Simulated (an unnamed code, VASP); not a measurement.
# GaP: VASP beside the unnamed code, part 2 of 2

Wanted: the spread between two codes on one cell, functional and k mesh.

VASP 6.6.1 and the unnamed code.

So far. Step 2 (unnamed code: single point, LDA): The run ends at a pressure of -2.58 GPa, with forces up to 0.0016 eV/Å.

## (3) VASP: single point, LDA (continued)

Level of this step: LDA; plane waves and PAW (Ga_d, Ga_d, P) (VASP).

Numbers of over 12 decimals in the logs are rounded to 6 here.

From OUTCAR (step 3):

```text
ion  position               nearest neighbor table
   1  0.167  0.333  0.000-  15 2.36  14 2.36  13 2.36   9 2.37
   2  0.167  0.833  0.000-  16 2.36  13 2.36  14 2.36  10 2.37
   3  0.667  0.333  0.000-  13 2.36  16 2.36  15 2.36  11 2.37
   4  0.667  0.833  0.000-  14 2.36  15 2.36  16 2.36  12 2.37
   5  0.333  0.167  0.500-  11 2.36  10 2.36   9 2.36  13 2.37
   6  0.333  0.667  0.500-  12 2.36   9 2.36  10 2.36  14 2.37
   7  0.833  0.167  0.500-   9 2.36  12 2.36  11 2.36  15 2.37
   8  0.833  0.667  0.500-  10 2.36  11 2.36  12 2.36  16 2.37
   9  0.167  0.333  0.374-   7 2.36   6 2.36   5 2.36   1 2.37
  10  0.167  0.833  0.374-   8 2.36   5 2.36   6 2.36   2 2.37
  11  0.667  0.333  0.374-   5 2.36   8 2.36   7 2.36   3 2.37
  12  0.667  0.833  0.374-   6 2.36   7 2.36   8 2.36   4 2.37
  13  0.333  0.167  0.874-   3 2.36   2 2.36   1 2.36   5 2.37
  14  0.333  0.667  0.874-   4 2.36   1 2.36   2 2.36   6 2.37
  15  0.833  0.167  0.874-   1 2.36   4 2.36   3 2.36   7 2.37
  16  0.833  0.667  0.874-   2 2.36   3 2.36   4 2.36   8 2.37

  LATTYP: Found a hexagonal cell.
 ALAT       =     7.6834377600
 C/A-ratio  =     0.8242316692

 Subroutine GETGRP returns: Found  6 space group operations
 (whereof  2 operations were pure point group operations)

The static configuration has the point symmetry C_1h.
 The point group associated with its full space group is C_3v.

 Found      4 irreducible k-points:

   k-points           NKPTS =      4   k-points in BZ     NKDIM =      4   number of bands    NBANDS=     89

   dimension x,y,z NGX =    50 NGY =   50 NGZ =   42
   dimension x,y,z NGXF=   100 NGYF=  100 NGZF=   84

   ENCUT  =  400.0 eV  29.40 Ry    5.42 a.u.  12.53 12.53 10.33*2*pi/ulx,y,z

   NELECT =     144.0000    total number of electrons

 k-points in reciprocal lattice and weights: Automatic mesh
   0.00000000  0.00000000  0.00000000       0.125
   0.50000000  0.00000000  0.00000000       0.375
   0.00000000  0.00000000  0.50000000       0.125
   0.50000000  0.00000000  0.50000000       0.375

 the core state eigenenergies are
   1-  1s -10219.7176  2s  -1253.1281  2p  -1089.5932  3s   -138.9085  3p    -89.6315

   2-  1s -10219.7140  2s  -1253.1246  2p  -1089.5897  3s   -138.9067  3p    -89.6297

   3-  1s -10219.7140  2s  -1253.1246  2p  -1089.5897  3s   -138.9067  3p    -89.6297

   4-  1s -10219.7140  2s  -1253.1246  2p  -1089.5897  3s   -138.9067  3p    -89.6297

   5-  1s -10219.7144  2s  -1253.1250  2p  -1089.5901  3s   -138.9069  3p    -89.6300

   6-  1s -10219.7144  2s  -1253.1250  2p  -1089.5901  3s   -138.9069  3p    -89.6300

   7-  1s -10219.7144  2s  -1253.1250  2p  -1089.5901  3s   -138.9069  3p    -89.6300

   8-  1s -10219.7150  2s  -1253.1256  2p  -1089.5907  3s   -138.9073  3p    -89.6303

   9-  1s  -2072.7191  2s   -163.0554  2p   -113.5124
  10-  1s  -2072.7190  2s   -163.0553  2p   -113.5123
  11-  1s  -2072.7190  2s   -163.0553  2p   -113.5123
  12-  1s  -2072.7190  2s   -163.0553  2p   -113.5123
  13-  1s  -2072.7190  2s   -163.0553  2p   -113.5123
  14-  1s  -2072.7190  2s   -163.0553  2p   -113.5123
  15-  1s  -2072.7190  2s   -163.0553  2p   -113.5123
  16-  1s  -2072.7190  2s   -163.0553  2p   -113.5123

 E-fermi :   4.7981

 k-point     1 :       0.0000    0.0000    0.0000
  band No.  band energies     occupation
    ...
     68       3.3251      2.00000
     69       3.3251      2.00000
     70       4.3639      2.00000
     71       4.5561      2.00000
     72       4.5561      2.00000
     73       5.7478      0.00000
     74       5.9135      0.00000
     75       5.9135      0.00000
     76       5.9135      0.00000
     77       6.2020      0.00000
    ...

 k-point     2 :       0.5000    0.0000    0.0000
  band No.  band energies     occupation
    ...
     68       2.3807      2.00000
     69       3.4777      2.00000
     70       3.4777      2.00000
     71       3.8700      2.00000
     72       3.8700      2.00000
     73       6.4132      0.00000
     74       6.4132      0.00000
     75       7.1170      0.00000
     76       7.1170      0.00000
     77       7.4741      0.00000
    ...

 k-point     3 :       0.0000    0.0000    0.5000
  band No.  band energies     occupation
    ...
     68       2.4123      2.00000
     69       3.8387      2.00000
     70       3.8387      2.00000
     71       3.8387      2.00000
     72       3.8387      2.00000
     73       6.0774      0.00000
     74       6.0774      0.00000
     75       6.0775      0.00000
     76       6.0775      0.00000
     77       6.0775      0.00000
    ...

  Total       -4.6868899     -4.6868899     -6.9343594      0.0000000     -0.0000000      0.0000000
  in kB      -23.1925592    -23.1925593    -34.3139145      0.0000000     -0.0000000      0.0000000
  external PRESSURE =     -26.8996776 kB  Pullay stress =       0.0000000 kB

  energy-cutoff  :      400.00
  volume of cell :      323.78
      direct lattice vectors                 reciprocal lattice vectors
     7.683437760  0.000000000  0.000000000     0.130150075  0.075142181  0.000000000
    -3.841718880  6.654052300  0.000000000     0.000000000  0.150284361  0.000000000
     0.000000000  0.000000000  6.332932730     0.000000000  0.000000000  0.157904725

 POSITION                                       TOTAL-FORCE (eV/Angst)
 -----------------------------------------------------------------------------------
     -0.00000      2.21802      0.00035        -0.000000      0.000000     -0.000646
     -1.92086      5.54504      0.00035         0.000073      0.000042     -0.000634
      3.84172      2.21802      0.00035        -0.000000     -0.000085     -0.000634
      1.92086      5.54504      0.00035        -0.000073      0.000042     -0.000634
      1.92086      1.10901      3.16681         0.000001     -0.000001     -0.000606
      0.00000      4.43603      3.16681        -0.000000      0.000001     -0.000606
      5.76258      1.10901      3.16681        -0.000001     -0.000001     -0.000606
      3.84172      4.43603      3.16681        -0.000000      0.000000     -0.000676
     -0.00000      2.21802      2.36817        -0.000000      0.000000      0.000768
     -1.92086      5.54504      2.36817         0.000020      0.000012      0.000611
      3.84172      2.21802      2.36817        -0.000000     -0.000023      0.000611
      1.92086      5.54504      2.36817        -0.000020      0.000012      0.000611
      1.92086      1.10901      5.53464         0.000197     -0.000114      0.000598
      0.00000      4.43603      5.53464         0.000000      0.000227      0.000598
      5.76258      1.10901      5.53464        -0.000197     -0.000114      0.000598
      3.84172      4.43603      5.53464        -0.000000      0.000000      0.000647
 -----------------------------------------------------------------------------------
    total drift:                               -0.000010      0.000008     -0.000699

  FREE ENERGIE OF THE ION-ELECTRON SYSTEM (eV)
  ---------------------------------------------------
  free  energy   TOTEN  =       -83.2079698576 eV

  energy  without entropy=      -83.2079698576  energy(sigma->0) =      -83.20796986

[... 1 further part left out ...]
```

The run ends at a pressure of -2.69 GPa, with forces up to 7.7e-4 eV/Å.

## (4) Side by side

Known differences besides the PAW data sets themselves: the two LDA forms differ slightly; the cutoff is 420 eV in the unnamed code and 400 eV in VASP; the unnamed code makes its cores anew for this functional, VASP keeps those of its PBE data sets. Total energies have different zeros and are not compared.

The two programs side by side:

| quantity | unnamed code | VASP | difference |
| --- | --- | --- | --- |
| pressure (GPa) | -2.58 | -2.69 | +0.11 |
| gap on the k mesh (eV) | 1.173 | 1.192 | -0.018 |

The unnamed code's pressure holds a Pulay correction of 0.04 GPa; VASP's holds none.

## (5) Summary of results

| Quantity | Value |
| --- | --- |
| difference in gap on the k mesh (single point, LDA) | -0.018 eV |

The difference in gap on the k mesh is -0.018 eV (single point, LDA), within the 0.08 eV picked in this series as the mark of a large difference. 1 further run on this material is not shown. How closely two codes agree says nothing of how well the functional describes the real material.

Wall times of the underlying runs (SCF, LDA, GaP, 16 atoms, k-mesh 2×2×2), on shared hosts:

| program | cutoff | hardware | wall time |
| --- | --- | --- | --- |
| VASP | 400 eV | 8 MPI ranks of AMD EPYC 7R43 (Zen 3) | not given |
| unnamed code | 420 eV | 4 threads of Arm Neoverse V1 | 2.9 s |

[Lines on the potential files, build, host, timing and source positions are cut from VASP's logs without a mark.]

[Logs are printed without paths, hosts, clocks, repeated set-up lines and the standing remarks that a program may print on its own settings, such as how far it seeks lower states.]

[Hosts, paths, dates, database ids (printed as entryN), source tags and the programs' standing remarks are cut or masked in the printed files.]
